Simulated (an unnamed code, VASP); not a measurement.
**LaFePO in two plane-wave programs**

One calculation is typed for both programs; each brings its own data sets and cutoff. How far apart do they land? The cell is taken from a series of VASP runs on this material, whose earlier steps may have relaxed, scaled or displaced it; both programs get it as it stands.

Calculated with the unnamed code; plane waves, with VASP 6.6.1 beside it; single point at LDA, DFT+U and band structure at LDA, DFT+U.

**1. The structure**

Symmetry: P4/nmm, No. 129, tetragonal system. The conventional cell has a = 3.904 Å, b = 3.904 Å, c = 8.780 Å, α = 90.00°, β = 90.00°, γ = 90.00°. Nearest to La lie 4 O at 2.32 Å. Nearest to Fe lie 4 P at 2.39 Å. Nearest to P lie 4 Fe at 2.39 Å. O has 4 La at 2.32 Å nearest. Farther neighbours and most contacts between anions are not listed.

As a file:

```xyz
8
Lattice="3.9039 0.0000 0.0000 0.0000 3.9039 0.0000 0.0000 0.0000 8.7800" Properties=species:S:1:pos:R:3 pbc="T T T"
La    1.9519    0.0000    1.2552
La    0.0000    1.9519    7.5248
Fe    0.0000    0.0000    4.3900
Fe    1.9519    1.9519    4.3900
P     1.9519    0.0000    5.7716
P     0.0000    1.9519    3.0084
O     0.0000    0.0000    0.0000
O     1.9519    1.9519    0.0000
```

**2. VASP: single point, LDA, DFT+U**

A single point gives forces, pressure and levels at one fixed geometry, so differences don't come from the geometry; what else differs is listed under the comparison.

Lines of VASP's logs that name or quote its potential files are left out.

Contents of INCAR:

```
SYSTEM = LaFePO
PREC = Accurate
ENCUT = 520
EDIFF = 1E-06
NELM = 150
ISMEAR = 0
SIGMA = 0.05
LREAL = .FALSE.
ALGO = Normal
GGA = CA
NBANDS = 46
ISPIN = 2
MAGMOM = 0 0 3 3 0 0 0 0
LDAU = .TRUE.
LDAUTYPE = 2
LDAUL = -1 2 -1 -1
LDAUU = 0 4 0 0
LDAUJ = 0 0 0 0
LDAUPRINT = 1
LASPH = .TRUE.
LMAXMIX = 6
AMIX = 0.2
BMIX = 1E-04
AMIX_MAG = 0.8
BMIX_MAG = 1E-04
LORBIT = 11
LWAVE = .FALSE.
LCHARG = .TRUE.
ISIF = 2
LELF = .TRUE.
LVHAR = .TRUE.
```

Contents of POSCAR:

```
LaFePO
1.0
    3.9038627158      0.0000000000      0.0000000000
    0.0000000000      3.9038627158      0.0000000000
    0.0000000000      0.0000000000      8.7800194963
La Fe P O
2 2 2 2
Direct
    0.5000000000      0.0000000000      0.1429664448
    0.0000000000      0.5000000000      0.8570335552
    0.0000000000      0.0000000000      0.5000000000
    0.5000000000      0.5000000000      0.5000000000
    0.5000000000      0.0000000000      0.6573597739
    0.0000000000      0.5000000000      0.3426402261
    0.0000000000      0.0000000000      0.0000000000
    0.5000000000      0.5000000000      0.0000000000
```

Contents of KPOINTS:

```
Automatic mesh
0
Gamma
6 6 3
0 0 0
```

PAW data sets: La, Fe, P and O (LDA family, release 64).

The run is started by

```sh
mpirun -np 4 vasp_std
```

Numbers of over 12 decimals in the logs are rounded to 6 here.

Output:

```text
[banner, memory and clock lines left out]
running    4 mpi-ranks, on    1 nodes
 distrk:  each k-point on    4 cores,    1 groups
 distr:  one band on    1 cores,    4 groups

 POSCAR found type information on POSCAR LaFeP O
 POSCAR found :  4 types and       8 ions
 LDA part: xc-table for (Slater(with rela. corr.)+CA(PZ))
 , standard interpolation
|                                                                             |
|           W    W    AA    RRRRR   N    N  II  N    N   GGGG   !!!           |
|           W    W   A  A   R    R  NN   N  II  NN   N  G    G  !!!           |
|           W    W  A    A  R    R  N N  N  II  N N  N  G       !!!           |
|           W WW W  AAAAAA  RRRRR   N  N N  II  N  N N  G  GGG   !            |
|           WW  WW  A    A  R   R   N   NN  II  N   NN  G    G                |
|           W    W  A    A  R    R  N    N  II  N    N   GGGG   !!!           |
|                                                                             |
|     The number of bands has been changed from the values supplied in        |
|     The orbitals not found in the WAVECAR file will be initialized with     |
|     random numbers, which is usually adequate. For correlated               |
|     calculations, however, you should redo the groundstate calculation.     |
|     I found NBANDS = 46. Now, NBANDS = 48.                                  |
|                                                                             |

 POSCAR, INCAR and KPOINTS ok, starting setup
 FFT: planning ... GRIDC
 FFT: planning ... GRID_SOFT
 FFT: planning ... GRID
 WAVECAR not read
 entering main loop
       N       E                     dE             d eps       ncg     rms          rms(c)
DAV:   1     0.631123682542E+03    0.63112E+03   -0.21676E+04  4032   0.181E+03
DAV:   2     0.106107731357E+03   -0.52502E+03   -0.45921E+03  4168   0.357E+02
DAV:   3    -0.506878140580E+02   -0.15680E+03   -0.14425E+03  5112   0.191E+02
DAV:   4    -0.712257073634E+02   -0.20538E+02   -0.19510E+02  6696   0.725E+01
DAV:   5    -0.726891536667E+02   -0.14634E+01   -0.14324E+01  6728   0.207E+01    0.286E+01
DAV:   6    -0.740077641295E+02   -0.13186E+01   -0.16653E+02  6872   0.904E+01    0.469E+01
DAV:   7    -0.614081935644E+02    0.12600E+02   -0.81968E+01  6656   0.761E+01    0.146E+01
DAV:   8    -0.625678554545E+02   -0.11597E+01   -0.16738E+01  6680   0.195E+01    0.114E+01
DAV:   9    -0.617481583221E+02    0.81970E+00   -0.91384E+00  6768   0.265E+01    0.665E+00
DAV:  10    -0.618234537536E+02   -0.75295E-01   -0.20605E+00  6592   0.791E+00    0.621E+00
DAV:  11    -0.616952186167E+02    0.12824E+00   -0.14626E+00  6712   0.742E+00    0.278E+00
DAV:  12    -0.617198911398E+02   -0.24673E-01   -0.12172E-01  6624   0.226E+00    0.201E+00
DAV:  13    -0.617115813833E+02    0.83098E-02   -0.79130E-02  6432   0.348E+00    0.599E-01
DAV:  14    -0.617127772076E+02   -0.11958E-02   -0.50550E-02  6920   0.126E+00    0.409E-01
[...]
DAV:  41    -0.617189754854E+02   -0.10371E-05   -0.11920E-07  2344   0.297E-03    0.352E-02
DAV:  42    -0.617190019064E+02   -0.26421E-04   -0.99053E-06  3240   0.153E-02    0.337E-02
DAV:  43    -0.617190232337E+02   -0.21327E-04   -0.11590E-05  4768   0.187E-02    0.325E-02
DAV:  44    -0.617190678297E+02   -0.44596E-04   -0.41679E-05  5344   0.319E-02    0.293E-02
DAV:  45    -0.617191587568E+02   -0.90927E-04   -0.25248E-04  5504   0.740E-02    0.228E-02
DAV:  46    -0.617192269035E+02   -0.68147E-04   -0.47840E-04  5520   0.997E-02    0.214E-02
DAV:  47    -0.617192310150E+02   -0.41114E-05   -0.40220E-05  4720   0.366E-02    0.226E-02
DAV:  48    -0.617192315883E+02   -0.57331E-06   -0.23442E-06  3640   0.772E-03
   1 F= -.61719232E+02 E0= -.61715855E+02  d E =-.675331E-02  mag=     7.0634
```

Parts of OUTCAR (step 2):

```text
ion  position               nearest neighbor table
   1  0.500  0.000  0.143-   7 2.32   8 2.32   8 2.32   7 2.32   6 3.27   6 3.27   6 3.27   6 3.27

  LATTYP: Found a simple tetragonal cell.
 ALAT       =     3.9038627158
 C/A-ratio  =     2.2490594920

 Subroutine GETGRP returns: Found 16 space group operations
 (whereof  8 operations were pure point group operations)

The static configuration has the point symmetry D_2d.
 The point group associated with its full space group is D_4h.

 Found     20 irreducible k-points:

   k-points           NKPTS =     20   k-points in BZ     NKDIM =     20   number of bands    NBANDS=     48

   dimension x,y,z NGX =    30 NGY =   30 NGZ =   70
   dimension x,y,z NGXF=    60 NGYF=   60 NGZF=  140

   ENCUT  =  520.0 eV  38.22 Ry    6.18 a.u.   7.26  7.26 16.33*2*pi/ulx,y,z

   NELECT =      60.0000    total number of electrons

 k-points in reciprocal lattice and weights: Automatic mesh
   0.00000000  0.00000000  0.00000000       0.009
   0.16666667  0.00000000  0.00000000       0.037
   0.33333333  0.00000000  0.00000000       0.037
   0.50000000  0.00000000  0.00000000       0.019
   0.16666667  0.16666667  0.00000000       0.037
   0.33333333  0.16666667  0.00000000       0.074
   0.50000000  0.16666667  0.00000000       0.037
   0.33333333  0.33333333  0.00000000       0.037
   0.50000000  0.33333333  0.00000000       0.037
[...]
0.50000000  0.33333333  0.33333333       0.074
   0.50000000  0.50000000  0.33333333       0.019

atom =   3  type =  2  l = 2

 onsite density matrix

spin component  1

  0.9493 -0.0000  0.0000  0.0000 -0.0000
 -0.0000  0.9356 -0.0000  0.0000 -0.0000
  0.0000 -0.0000  0.9510 -0.0000 -0.0000
  0.0000  0.0000 -0.0000  0.9356  0.0000
 -0.0000 -0.0000 -0.0000  0.0000  0.9432

spin component  2

  0.6384 -0.0000 -0.0000 -0.0000 -0.0000
 -0.0000  0.2733  0.0000 -0.0000  0.0000
 -0.0000  0.0000  0.1539 -0.0000 -0.0000
 -0.0000 -0.0000 -0.0000  0.2733  0.0000
 -0.0000  0.0000 -0.0000  0.0000  0.1377

 occupancies and eigenvectors

  o =  0.1377  v =  0.0000  0.0000  0.0000  0.0000  0.0000  0.0000 -0.0000 -0.0000 -0.0000 -1.0000      0.0000  0.0000  0.0000  0.0000  0.0000  0.0000  0.0000  0.0000  0.0000  0.0000
  o =  0.1539  v =  0.0000  0.0000  0.0000  0.0000  0.0000  0.0000  0.0000 -1.0000  0.0000  0.0000      0.0000  0.0000  0.0000  0.0000  0.0000  0.0000  0.0000  0.0000  0.0000  0.0000
  o =  0.2733  v =  0.0000  0.0000  0.0000  0.0000  0.0000  0.0000  1.0000 -0.0000 -0.0062 -0.0000      0.0000  0.0000  0.0000  0.0000  0.0000  0.0000  0.0000  0.0000  0.0000  0.0000
  o =  0.2733  v =  0.0000  0.0000  0.0000  0.0000  0.0000  0.0000 -0.0062 -0.0000 -1.0000  0.0000      0.0000  0.0000  0.0000  0.0000  0.0000  0.0000  0.0000  0.0000  0.0000  0.0000
  o =  0.6384  v =  0.0000  0.0000  0.0000  0.0000  0.0000  1.0000  0.0000  0.0000  0.0000  0.0000      0.0000  0.0000  0.0000  0.0000  0.0000  0.0000  0.0000  0.0000  0.0000  0.0000
  o =  0.9356  v =  0.0000  1.0000 -0.0000  0.0035  0.0000  0.0000  0.0000  0.0000  0.0000  0.0000      0.0000  0.0000  0.0000  0.0000  0.0000  0.0000  0.0000  0.0000  0.0000  0.0000
  o =  0.9356  v =  0.0000 -0.0035  0.0000  1.0000 -0.0000  0.0000  0.0000  0.0000  0.0000  0.0000      0.0000  0.0000  0.0000  0.0000  0.0000  0.0000  0.0000  0.0000  0.0000  0.0000
  o =  0.9432  v =  0.0000 -0.0000  0.0000  0.0000  1.0000  0.0000  0.0000  0.0000  0.0000  0.0000      0.0000  0.0000  0.0000  0.0000  0.0000  0.0000  0.0000  0.0000  0.0000  0.0000
  o =  0.9493  v =  1.0000  0.0000  0.0000  0.0000  0.0000  0.0000  0.0000  0.0000  0.0000  0.0000      0.0000  0.0000  0.0000  0.0000  0.0000  0.0000  0.0000  0.0000  0.0000  0.0000
  o =  0.9510  v =  0.0000  0.0000  1.0000 -0.0000 -0.0000  0.0000  0.0000  0.0000  0.0000  0.0000      0.0000  0.0000  0.0000  0.0000  0.0000  0.0000  0.0000  0.0000  0.0000  0.0000

atom =   4  type =  2  l = 2

 onsite density matrix

spin component  1

  0.9493 -0.0000  0.0000  0.0000  0.0000
 -0.0000  0.9356 -0.0000  0.0000  0.0000
  0.0000 -0.0000  0.9510  0.0000 -0.0000
  0.0000  0.0000  0.0000  0.9356 -0.0000
  0.0000  0.0000 -0.0000 -0.0000  0.9432

spin component  2

  0.6384  0.0000  0.0000 -0.0000 -0.0000
  0.0000  0.2733  0.0000  0.0000  0.0000
  0.0000  0.0000  0.1539 -0.0000 -0.0000
 -0.0000  0.0000 -0.0000  0.2733  0.0000
 -0.0000  0.0000 -0.0000  0.0000  0.1377

 occupancies and eigenvectors

[...]
o =  0.6384  v =  0.0000  0.0000  0.0000  0.0000  0.0000  1.0000  0.0000  0.0000  0.0000  0.0000      0.0000  0.0000  0.0000  0.0000  0.0000  0.0000  0.0000  0.0000  0.0000  0.0000
  o =  0.9356  v =  0.0000 -0.9989  0.0000 -0.0465 -0.0000  0.0000  0.0000  0.0000  0.0000  0.0000      0.0000  0.0000  0.0000  0.0000  0.0000  0.0000  0.0000  0.0000  0.0000  0.0000
  o =  0.9356  v =  0.0000  0.0465  0.0000 -0.9989  0.0000  0.0000  0.0000  0.0000  0.0000  0.0000      0.0000  0.0000  0.0000  0.0000  0.0000  0.0000  0.0000  0.0000  0.0000  0.0000
  o =  0.9432  v =  0.0000  0.0000 -0.0000 -0.0000 -1.0000  0.0000  0.0000  0.0000  0.0000  0.0000      0.0000  0.0000  0.0000  0.0000  0.0000  0.0000  0.0000  0.0000  0.0000  0.0000
  o =  0.9493  v =  1.0000  0.0000  0.0000  0.0000  0.0000  0.0000  0.0000  0.0000  0.0000  0.0000      0.0000  0.0000  0.0000  0.0000  0.0000  0.0000  0.0000  0.0000  0.0000  0.0000
  o =  0.9510  v =  0.0000 -0.0000 -1.0000 -0.0000  0.0000  0.0000  0.0000  0.0000  0.0000  0.0000      0.0000  0.0000  0.0000  0.0000  0.0000  0.0000  0.0000  0.0000  0.0000  0.0000

 average (electrostatic) potential at core
       1 -95.2085       2 -95.2085       3 -43.2222       4 -43.2222       5 -81.7193
       6 -81.7193       7 -68.5892       8 -68.5892

 E-fermi :   7.2570

 spin component 1
 k-point     1 :       0.0000    0.0000    0.0000
  band No.  band energies     occupation
    ...
     27       4.3008      1.00000
     28       4.5723      1.00000
     29       4.5723      1.00000
     30       5.6025      1.00000
     31       5.6025      1.00000
     32       7.4538      0.00000
     33       8.0976      0.00000
     34       8.0976      0.00000
     35       8.9036      0.00000
     36       9.5109      0.00000
    ...

 k-point     2 :       0.1667    0.0000    0.0000
  band No.  band energies     occupation
    ...
     28       4.3495      1.00000
     29       4.5765      1.00000
     30       4.9665      1.00000
     31       5.9580      1.00000
     32       7.0694      1.00000
     33       7.3226      0.03172
     34       7.9824      0.00000
     35       9.2989      0.00000
     36       9.9080      0.00000
     37      10.1797      0.00000
    ...

 k-point     3 :       0.3333    0.0000    0.0000
  band No.  band energies     occupation
    ...
     29       4.0121      1.00000
     30       4.7818      1.00000
     31       6.4763      1.00000
     32       6.5441      1.00000
     33       6.8919      1.00000
     34       7.6261      0.00000
     35       9.6287      0.00000
     36      10.0536      0.00000
     37      10.2612      0.00000
     38      10.3346      0.00000
    ...

 k-point     4 :       0.5000    0.0000    0.0000
  band No.  band energies     occupation
    ...
     30       4.4324      1.00000
     31       6.6116      1.00000
     32       6.6116      1.00000
     33       7.1079      0.99999
     34       7.1079      0.99999
     35       9.8896      0.00000
     36       9.8896      0.00000
     37      10.1039      0.00000
     38      10.1039      0.00000
     39      10.6462      0.00000
    ...

 k-point     5 :       0.1667    0.1667    0.0000
  band No.  band energies     occupation
    ...
     30       4.8100      1.00000
     31       5.3404      1.00000
     32       6.8818      1.00000
     33       7.1083      0.99999
     34       7.2400      0.68476
     35       9.8658      0.00000
     36      10.0082      0.00000
     37      10.4001      0.00000
     38      10.4618      0.00000
     39      10.5699      0.00000
    ...

 k-point     6 :       0.3333    0.1667    0.0000
  band No.  band energies     occupation
    ...
     30       4.9168      1.00000
     31       5.8279      1.00000
     32       6.2456      1.00000
     33       6.6748      1.00000
     34       6.9243      1.00000
     35       9.8312      0.00000
     36      10.1839      0.00000
     37      10.3867      0.00000
     38      10.4734      0.00000
     39      10.5246      0.00000
    ...

  Total       -0.1351819     -0.1351819     -0.1434333      0.0000000      0.0000000      0.0000000
  in kB       -1.6186190     -1.6186190     -1.7174184      0.0000000      0.0000000      0.0000000
  external PRESSURE =      -1.6515521 kB  Pullay stress =       0.0000000 kB

  energy-cutoff  :      520.00
  volume of cell :      133.81
      direct lattice vectors                 reciprocal lattice vectors
     3.903862716  0.000000000  0.000000000     0.256156549  0.000000000  0.000000000
     0.000000000  3.903862716  0.000000000     0.000000000  0.256156549  0.000000000
     0.000000000  0.000000000  8.780019496     0.000000000  0.000000000  0.113894963

 POSITION                                       TOTAL-FORCE (eV/Angst)
 -----------------------------------------------------------------------------------
      1.95193      0.00000      1.25525        -0.000000     -0.000000      0.002040
      0.00000      1.95193      7.52477         0.000000     -0.000000     -0.002040
      0.00000      0.00000      4.39001         0.000000      0.000000     -0.000000
      1.95193      1.95193      4.39001         0.000000     -0.000000     -0.000000
      1.95193      0.00000      5.77163         0.000000     -0.000000     -0.007119
      0.00000      1.95193      3.00839         0.000000     -0.000000      0.007119
      0.00000      0.00000      0.00000         0.000000      0.000000     -0.000000
      1.95193      1.95193      0.00000        -0.000000     -0.000000     -0.000000
 -----------------------------------------------------------------------------------
    total drift:                                0.000000      0.000000     -0.000000

  FREE ENERGIE OF THE ION-ELECTRON SYSTEM (eV)
  ---------------------------------------------------
  free  energy   TOTEN  =       -61.7192315883 eV

  energy  without entropy=      -61.7124782739  energy(sigma->0) =      -61.71585493

 total charge
# of ion       s       p       d       f       tot
--------------------------------------------------
    1        2.042   5.670   0.732   0.276   8.720
    2        2.042   5.670   0.732   0.276   8.720
    3        0.410   0.496   6.166   0.000   7.072
    4        0.410   0.496   6.166   0.000   7.072
    5        1.027   1.516   0.000   0.000   2.543
    6        1.027   1.516   0.000   0.000   2.543
    7        1.564   3.471   0.000   0.000   5.035
    8        1.564   3.471   0.000   0.000   5.035
--------------------------------------------------
tot         10.085  22.308  13.796   0.552  46.741

 magnetization (x)
# of ion       s       p       d       f       tot
--------------------------------------------------
    1        0.001   0.000   0.009   0.015   0.025
    2        0.001   0.000   0.009   0.015   0.025
    3        0.026   0.049   3.235   0.000   3.309
    4        0.026   0.049   3.235   0.000   3.309
    5        0.007   0.043   0.000   0.000   0.050
    6        0.007   0.043   0.000   0.000   0.050
    7        0.001   0.008   0.000   0.000   0.009
    8        0.001   0.008   0.000   0.000   0.009
--------------------------------------------------
tot          0.068   0.201   6.488   0.030   6.786

[... 6 further parts left out ...]
```

With spin, VASP writes an ELF for each channel.

(Continued in part 2 of 3.)

[Lines on the potential files, build, host, timing and source positions are cut from VASP's logs without a mark.]

[Logs are printed without paths, hosts, clocks, repeated set-up lines and the standing remarks that a program may print on its own settings, such as how far it seeks lower states.]

[Hosts, paths, dates, database ids (printed as entryN), source tags and the programs' standing remarks are cut or masked in the printed files.]
